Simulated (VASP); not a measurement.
# BiBrO (P4/nmm) in VASP: further runs, part 2 of 3

VASP 6.6.1. The steps go on from the part before.

### Step 3. Electric field gradients, LDA

INCAR

```
SYSTEM = BiBrO
PREC = Accurate
ENCUT = 520
EDIFF = 1E-8
ISMEAR = 0
SIGMA = 0.01
LREAL = .FALSE.
LASPH = .TRUE.
NELM = 100
ALGO = Normal
ISIF = 2
LWAVE = .FALSE.
LCHARG = .FALSE.
LEFG = .TRUE.
NBANDS = 37
```

KPOINTS

```
regular mesh
0
G
  5 5 3
  0 0 0
```

POSCAR

```
BiBrO
1.0
    3.9160000000      0.0000000000      0.0000000000
    0.0000000000      3.9160000000      0.0000000000
    0.0000000000      0.0000000000      8.0770000000
Bi Br O
2 2 2
Direct
    0.5000000000      0.0000000000      0.8453262096
    0.0000000000      0.5000000000      0.1546737904
    0.5000000000      0.0000000000      0.3433962421
    0.0000000000      0.5000000000      0.6566037579
    0.5000000000      0.5000000000      0.0000000000
    0.0000000000      0.0000000000      0.0000000000
```

Potentials or basis: VASP PAW LDA potentials, release 64 (Bi_d, Br, O).

Run with:

```sh
$ cat potpaw_LDA.64/Bi_d/POTCAR potpaw_LDA.64/Br/POTCAR potpaw_LDA.64/O/POTCAR > POTCAR
$ mpirun -np 1 vasp_std > vasp.out
```

OUTCAR:

```text
SYSTEM = BiBrO
   PREC = Accurate
   ENCUT = 520
   EDIFF = 1E-8
   ISMEAR = 0
   LREAL = .FALSE.
   LASPH = .TRUE.
   NELM = 100
   ISIF = 2

 ion  position               nearest neighbor table
   1  0.500  0.000  0.845-   5 2.32   6 2.32   5 2.32   6 2.32   4 3.16   4 3.16   4 3.16   4 3.16
                             2 3.73   2 3.73   2 3.73   2 3.73
   2  0.000  0.500  0.155-   5 2.32   6 2.32   6 2.32   5 2.32   3 3.16   3 3.16   3 3.16   3 3.16
                             1 3.73   1 3.73   1 3.73   1 3.73
   3  0.500  0.000  0.343-   2 3.16   2 3.16   2 3.16   2 3.16
   4  0.000  0.500  0.657-   1 3.16   1 3.16   1 3.16   1 3.16
   5  0.500  0.500  0.000-   1 2.32   2 2.32   1 2.32   2 2.32
   6  0.000  0.000  0.000-   1 2.32   2 2.32   2 2.32   1 2.32

  LATTYP: Found a simple tetragonal cell.
 ALAT       =     3.9160000000
 C/A-ratio  =     2.0625638407

  Lattice vectors:

 A1 = (   3.9160000000,   0.0000000000,   0.0000000000)
 A2 = (   0.0000000000,   3.9160000000,   0.0000000000)
 A3 = (   0.0000000000,   0.0000000000,   8.0770000000)

Analysis of symmetry for initial positions (statically):
=====================================================================
 Subroutine PRICEL returns:
 Original cell was already a primitive cell.

 Routine SETGRP: Setting up the symmetry group for a
 simple tetragonal supercell.

 Subroutine GETGRP returns: Found 16 space group operations
 (whereof  8 operations were pure point group operations)
 out of a pool of 16 trial point group operations.

The static configuration has the point symmetry D_2d.
 The point group associated with its full space group is D_4h.
[... 651 lines left out ...]
  Total       -1.8535769     -1.8535769     -1.3781328      0.0000000     -0.0000000      0.0000000
  in kB      -23.9764975    -23.9764975    -17.8265053      0.0000000     -0.0000000      0.0000000
  external PRESSURE =     -21.9265001 kB  Pullay stress =       0.0000000 kB

 VOLUME and BASIS-vectors are now :
 -----------------------------------------------------------------------------
  energy-cutoff  :      520.00
  volume of cell :      123.86
      direct lattice vectors                 reciprocal lattice vectors
     3.916000000  0.000000000  0.000000000     0.255362615  0.000000000  0.000000000
     0.000000000  3.916000000  0.000000000     0.000000000  0.255362615  0.000000000
     0.000000000  0.000000000  8.077000000     0.000000000  0.000000000  0.123808345

 POSITION                                       TOTAL-FORCE (eV/Angst)
 -----------------------------------------------------------------------------------
      1.95800      0.00000      6.82770         0.000000     -0.000000      0.142819
      0.00000      1.95800      1.24930        -0.000000     -0.000000     -0.142819
      1.95800      0.00000      2.77361        -0.000000     -0.000000     -0.057147
      0.00000      1.95800      5.30339         0.000000      0.000000      0.057147
      1.95800      1.95800      0.00000         0.000000     -0.000000      0.000000
      0.00000      0.00000      0.00000        -0.000000      0.000000      0.000000
 -----------------------------------------------------------------------------------
    total drift:                                0.000000      0.000000      0.000000

  FREE ENERGIE OF THE ION-ELECTRON SYSTEM (eV)
  ---------------------------------------------------
  free  energy   TOTEN  =       -31.9116557188 eV

  energy  without entropy=      -31.9116557188  energy(sigma->0) =      -31.91165572

 Electric field gradients (V/A^2)
---------------------------------------------------------------------
 ion       V_xx      V_yy      V_zz      V_xy      V_xz      V_yz
---------------------------------------------------------------------
   1      42.029    42.029   -84.058    -0.000     0.000    -0.000
   2      42.029    42.029   -84.058     0.000     0.000     0.000
   3      28.846    28.846   -57.693    -0.000    -0.000     0.000
   4      28.846    28.846   -57.693    -0.000    -0.000     0.000
   5       2.545     2.545    -5.090     0.000     0.000    -0.000
   6       2.545     2.545    -5.090     0.000     0.000    -0.000
---------------------------------------------------------------------

 Electric field gradients after diagonalization (V/A^2)
 (convention: |V_zz| > |V_xx| > |V_yy|)
----------------------------------------------------------------------
 ion       V_xx      V_yy      V_zz     asymmetry (V_yy - V_xx)/ V_zz
----------------------------------------------------------------------
   1      42.029    42.029   -84.058       0.000
   2      42.029    42.029   -84.058       0.000
   3      28.846    28.846   -57.693       0.000
   4      28.846    28.846   -57.693       0.000
   5       2.545     2.545    -5.090       0.000
   6       2.545     2.545    -5.090       0.000
----------------------------------------------------------------------

           NMR quadrupolar parameters

 Cq : quadrupolar parameter    Cq=e*Q*V_zz/h
 eta: asymmetry parameters     (V_yy - V_xx)/ V_zz
 Q  : nuclear electric quadrupole moment in mb (millibarn)
----------------------------------------------------------------------
 ion       Cq(MHz)       eta       Q (mb)
----------------------------------------------------------------------
   1      -0.203       0.000       1.000
   2      -0.203       0.000       1.000
   3      -0.140       0.000       1.000
   4      -0.140       0.000       1.000
   5      -0.012       0.000       1.000
   6      -0.012       0.000       1.000
----------------------------------------------------------------------
```

OSZICAR:

```text
N       E                     dE             d eps       ncg     rms          rms(c)
DAV:   1     0.630429572706E+03    0.63043E+03   -0.27253E+04   888   0.168E+03
DAV:   2     0.574251876665E+02   -0.57300E+03   -0.55150E+03   920   0.454E+02
DAV:   3    -0.315681005080E+02   -0.88993E+02   -0.85769E+02  1064   0.182E+02
DAV:   4    -0.360146550711E+02   -0.44466E+01   -0.44098E+01  1048   0.423E+01
DAV:   5    -0.361521559865E+02   -0.13750E+00   -0.13745E+00  1158   0.794E+00    0.122E+01
DAV:   6    -0.321594110283E+02    0.39927E+01   -0.14669E+01  1285   0.403E+01    0.534E+00
DAV:   7    -0.319553677269E+02    0.20404E+00   -0.33423E+00   975   0.985E+00    0.308E+00
DAV:   8    -0.319297262011E+02    0.25642E-01   -0.64151E-01  1058   0.390E+00    0.122E+00
DAV:   9    -0.319125775065E+02    0.17149E-01   -0.44511E-02  1359   0.176E+00    0.434E-01
DAV:  10    -0.319116044013E+02    0.97311E-03   -0.14171E-02  1127   0.865E-01    0.882E-02
DAV:  11    -0.319116478259E+02   -0.43425E-04   -0.92983E-04  1100   0.181E-01    0.376E-02
DAV:  12    -0.319116601481E+02   -0.12322E-04   -0.12422E-04  1130   0.559E-02    0.193E-02
DAV:  13    -0.319116567450E+02    0.34031E-05   -0.43813E-05  1244   0.475E-02    0.941E-03
DAV:  14    -0.319116557151E+02    0.10298E-05   -0.67796E-06  1093   0.159E-02    0.288E-03
DAV:  15    -0.319116557524E+02   -0.37237E-07   -0.55834E-07  1026   0.398E-03    0.174E-03
DAV:  16    -0.319116557194E+02    0.32912E-07   -0.17140E-07  1081   0.225E-03    0.302E-04
DAV:  17    -0.319116557188E+02    0.68485E-09   -0.13466E-08   621   0.674E-04
   1 F= -.31911656E+02 E0= -.31911656E+02  d E =-.835861E-12
```

Wall time 31 s (1 thread of Intel Xeon 6975P-C (Granite Rapids), shared host); peak memory 0.21 GiB.

Results:

```yaml
Free_energy: -31.9117 eV
Pressure: -2.2 GPa
Largest_force: 0.143 eV/Å
Band_gap_on_the_k_mesh: 2.07 eV, indirect (least direct gap 2.38 eV)
```

Forces on the atoms (eV/Å):
```
Bi   0.000  0.000  0.143
Bi   0.000  0.000 -0.143
Br   0.000  0.000 -0.057
Br   0.000  0.000  0.057
O    0.000  0.000  0.000
O    0.000  0.000  0.000
```

Levels at points of the mesh, in eV from the valence-band top:
| k point | band 26 | band 27 | band 28 | band 29 | band 30 | band 31 |
| --- | --- | --- | --- | --- | --- | --- |
| (0.00, 0.00, 0.00) | -0.87 | -0.87 | -0.72 | 2.27 | 3.14 | 4.88 |

Electric field gradients, principal values (V/Å²):
```
atom   least  middle  greatest (by size)
1 Bi  42.029  42.029             -84.058
2 Bi  42.029  42.029             -84.058
3 Br  28.846  28.846             -57.693
4 Br  28.846  28.846             -57.693
 5 O   2.545   2.545              -5.090
 6 O   2.545   2.545              -5.090
```

Caveat: without QUAD_EFG the Cq values of the log hold for a quadrupole moment of 1 mb, not for the nuclei; spin-orbit coupling is left out, which moves the levels of the heavy elements.

[end of part 2 of 3]
